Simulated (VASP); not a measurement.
# IrO2: input slips in a relaxation and what they do, part 2 of 2

Some relaxations of IrO2 get a fault in the input on purpose. Which of them show, and how? The starting structure is a measured crystal structure from the Crystallography Open Database. The first relaxation on each setting starts from this cell expanded by 3 % in volume.

VASP 6.6.1.

Results so far: reference 10.61 Å³ an atom; the cell held fixed (ISIF = 2) 10.93 Å³ an atom; low precision and a small cutoff 9.90 Å³ an atom.

The database entry behind the starting cell is an old determination (1926), so it need not match the best structure at ambient conditions.

### 5. Relaxation with a loose electronic threshold

Level of this step: PBEsol, no spin polarisation; plane waves and PAW (Ir, O) (VASP).

A slip made on purpose: a loose electronic threshold. Against step 2 the input has EDIFF = 0.01 (also changed: NELM and NSW).

INCAR reads:

```
SYSTEM = IrO2
PREC = Accurate
ENCUT = 520
EDIFF = 0.01
NELM = 60
ISMEAR = 1
SIGMA = 0.15
LREAL = .FALSE.
ALGO = Normal
GGA = PS
NBANDS = 27
LASPH = .TRUE.
LORBIT = 11
LWAVE = .FALSE.
LCHARG = .FALSE.
KPAR = 8
IBRION = 2
NSW = 30
ISIF = 3
EDIFFG = -0.006
```

POSCAR reads:

```
IrO2
1.0
    4.5435474516      0.0000000000      0.0000000000
    0.0000000000      4.5435474516      0.0000000000
    0.0000000000      0.0000000000      3.1771505407
Ir O
2 4
Direct
    0.5000000000      0.5000000000      0.5000000000
    0.0000000000      0.0000000000      0.0000000000
    0.8110000000      0.1890000000      0.5000000000
    0.6890000000      0.6890000000      0.0000000000
    0.1890000000      0.8110000000      0.5000000000
    0.3110000000      0.3110000000      0.0000000000
```

KPOINTS reads:

```
Automatic mesh
0
Gamma
8 8 10
0 0 0
```

Potentials, in the order of the species: Ir and O (PBE family, release 64).

Run with:

```
mpirun -np 8 vasp_std
```

Output:

```text
[... set-up lines as in an earlier step ...]
 entering main loop
       N       E                     dE             d eps       ncg     rms          rms(c)
[... 8 cycles as in an earlier step ...]
DAV:   9    -0.454965796147E+02    0.52912E-02   -0.35050E-02  5168   0.141E+00
   1 F= -.45496580E+02 E0= -.45497301E+02  d E =-.454966E+02
[... from here on, the cycles between the ionic steps are left out ...]
   2 F= -.45553905E+02 E0= -.45554657E+02  d E =-.573257E-01
   3 F= -.45555087E+02 E0= -.45555832E+02  d E =-.585075E-01
   5 F= -.45553733E+02 E0= -.45554479E+02  d E =-.571534E-01
   7 F= -.45519612E+02 E0= -.45520277E+02  d E =0.343684E-01
   9 F= -.45559109E+02 E0= -.45559831E+02  d E =-.512859E-02
  11 F= -.45559873E+02 E0= -.45560595E+02  d E =-.764298E-03
  13 F= -.45559881E+02 E0= -.45560603E+02  d E =-.771892E-03
  15 F= -.45558285E+02 E0= -.45559080E+02  d E =0.159618E-02
  17 F= -.45560471E+02 E0= -.45561198E+02  d E =-.590550E-03
  19 F= -.45560042E+02 E0= -.45560777E+02  d E =-.160790E-03
  21 F= -.45560096E+02 E0= -.45560822E+02  d E =-.501250E-04
  23 F= -.45557275E+02 E0= -.45557987E+02  d E =0.277127E-02
  25 F= -.45559920E+02 E0= -.45560646E+02  d E =0.126140E-03
  27 F= -.45560068E+02 E0= -.45560808E+02  d E =-.148643E-03
  29 F= -.45558970E+02 E0= -.45559715E+02  d E =0.950069E-03
  30 F= -.45559965E+02 E0= -.45560702E+02  d E =-.451615E-04
[...]
opt :   0.4047  next Energy=   -45.560076 (dE=-0.156E-03)
```

Wall time 5.2 min (8 MPI ranks of AMD EPYC 7R43, shared host); peak memory 2.2 GiB.

Parts of OUTCAR (step 5):

```text
  Total       -0.5924876     -0.5924876     -0.7175256      0.0000000      0.0000000      0.0000000
  in kB      -14.8846728    -14.8846728    -18.0259204      0.0000000      0.0000000      0.0000000
  external PRESSURE =     -15.9317553 kB  Pullay stress =       0.0000000 kB

 POSITION                                       TOTAL-FORCE (eV/Angst)
 -----------------------------------------------------------------------------------
      2.24373      2.24373      1.58350        -0.000000      0.000000      0.000000
      0.00000      0.00000      0.00000        -0.000000      0.000000      0.000000
      3.62982      0.85765      1.58350         0.004036     -0.004036      0.000000
      3.10138      3.10138      0.00000        -0.004036     -0.004036      0.000000
      0.85765      3.62982      1.58350        -0.004036      0.004036     -0.000000
      1.38609      1.38609      0.00000         0.004036      0.004036     -0.000000
 -----------------------------------------------------------------------------------
    total drift:                               -0.000000     -0.000000     -0.000000

  FREE ENERGIE OF THE ION-ELECTRON SYSTEM (eV)
  ---------------------------------------------------
  free  energy   TOTEN  =       -45.5599649304 eV

  energy  without entropy=      -45.5621772795  energy(sigma->0) =      -45.56070238

[... 1 part as in an earlier step ...]

[... 2 further parts left out ...]
[key lines of the parts left out:]
E-fermi :   6.1490
```

The relaxation used up its 30 ionic steps (NSW) before forces and stress met EDIFFG.

### 6. Relaxation with only the volume free (ISIF = 7)

A slip made on purpose: only the volume free (ISIF = 7). Against step 2 the input has ISIF = 7 (also changed: NELM).

INCAR: that of step 5 with these lines changed.

```diff
@@ -3,3 +3,3 @@
 ENCUT = 520
-EDIFF = 0.01
+EDIFF = 1E-06
 NELM = 60
@@ -17,4 +17,4 @@
 IBRION = 2
-NSW = 30
-ISIF = 3
+NSW = 50
+ISIF = 7
 EDIFFG = -0.006
```

POSCAR is that of step 5.

KPOINTS is that of step 5.

Run with:

```
mpirun -np 8 vasp_std
```

Output:

```text
[... set-up lines as in an earlier step ...]
 entering main loop
       N       E                     dE             d eps       ncg     rms          rms(c)
[... 13 cycles as in an earlier step ...]
   1 F= -.45493321E+02 E0= -.45494049E+02  d E =-.454933E+02
[... from here on, the cycles between the ionic steps are left out ...]
   2 F= -.45372030E+02 E0= -.45372528E+02  d E =0.121291E+00
   4 F= -.45535608E+02 E0= -.45536261E+02  d E =-.422864E-01
   7 F= -.45535608E+02 E0= -.45536262E+02  d E =-.677831E-06
  10 F= -.45535609E+02 E0= -.45536262E+02  d E =0.191358E-08
  13 F= -.45535609E+02 E0= -.45536262E+02  d E =0.450200E-08
  16 F= -.45535609E+02 E0= -.45536262E+02  d E =-.411546E-09
  19 F= -.45535609E+02 E0= -.45536262E+02  d E =-.819909E-09
  22 F= -.45535609E+02 E0= -.45536262E+02  d E =0.819455E-09
  25 F= -.45535609E+02 E0= -.45536262E+02  d E =-.282853E-09
  28 F= -.45535609E+02 E0= -.45536262E+02  d E =-.126056E-08
  31 F= -.45535609E+02 E0= -.45536262E+02  d E =0.174032E-08
  34 F= -.45535609E+02 E0= -.45536262E+02  d E =-.548880E-09
  37 F= -.45535609E+02 E0= -.45536262E+02  d E =-.628461E-09
  39 F= -.45535609E+02 E0= -.45536262E+02  d E =0.199998E-08
[...]
hard stop encountered!  aborting job ...
[...]
|     The electronic self-consistency was not achieved in the given           |
[...]
soft stop encountered!  aborting job ...
  40 F= -.45535609E+02 E0= -.45536262E+02  d E =0.196167E-02
 deleting file STOPCAR
```

The job ended after 6.8 min (8 MPI ranks; peak memory 2.1 GiB).

The run was stopped at its time limit, after 40 ionic steps.

### 7. Comparison

```csv
run,ended,volume (Å³/atom),change (%),pressure left (GPa),core minutes
reference,converged,10.607,-,-0.04,26.3
the cell held fixed (ISIF = 2),converged,10.931,3.05,-8.13,11.1
low precision and a small cutoff,converged,9.897,-6.69,0.01,12.5
a loose electronic threshold,not converged,-,-,-,41.5
only the volume free (ISIF = 7),cut off by time,-,-,-,54.3
```

Core minutes are wall time times ranks, summed over the relaxations behind a row (those for a bulk modulus apart), on shared hosts.

### 8. Results

```yaml
volume_of_the_reference: 10.61 Å³/atom
volume_against_the_reference_the_cell_held_fixed: +3.05 %
volume_against_the_reference_low_precision_and_a_small_cutoff: -6.69 %
run_with_a_loose_electronic_threshold: not converged
run_with_only_the_volume_free: cut off by time
```

**Reading.** The run with a loose electronic threshold didn't converge. The run with only the volume free (ISIF = 7) was cut off by time, so it gives no result to compare. Finished, but with signs in the output that stand out against the reference: the cell held fixed (ISIF = 2), with the volume kept at the input's, +3.1 % from the reference (signs: a stress of up to 8.3 GPa); low precision and a small cutoff, with the volume changed by -6.7 % (signs: -40.8 GPa at the first ionic step (of the first relaxations, not shown; reference: -7.7 GPa) and an energy that rises by up to 1.9 eV an atom on the way). The reference was restarted once and the runs with a slip weren't, so their cells may not have settled fully. Further runs on this material are not shown.

[Lines on the potential files, build, host, timing and source positions are cut from VASP's logs without a mark.]

[Logs are printed without paths, hosts, clocks, repeated set-up lines and the standing remarks that a program may print on its own settings, such as how far it seeks lower states.]

[Hosts, paths, dates, database ids (printed as entryN), source tags and the programs' standing remarks are cut or masked in the printed files.]
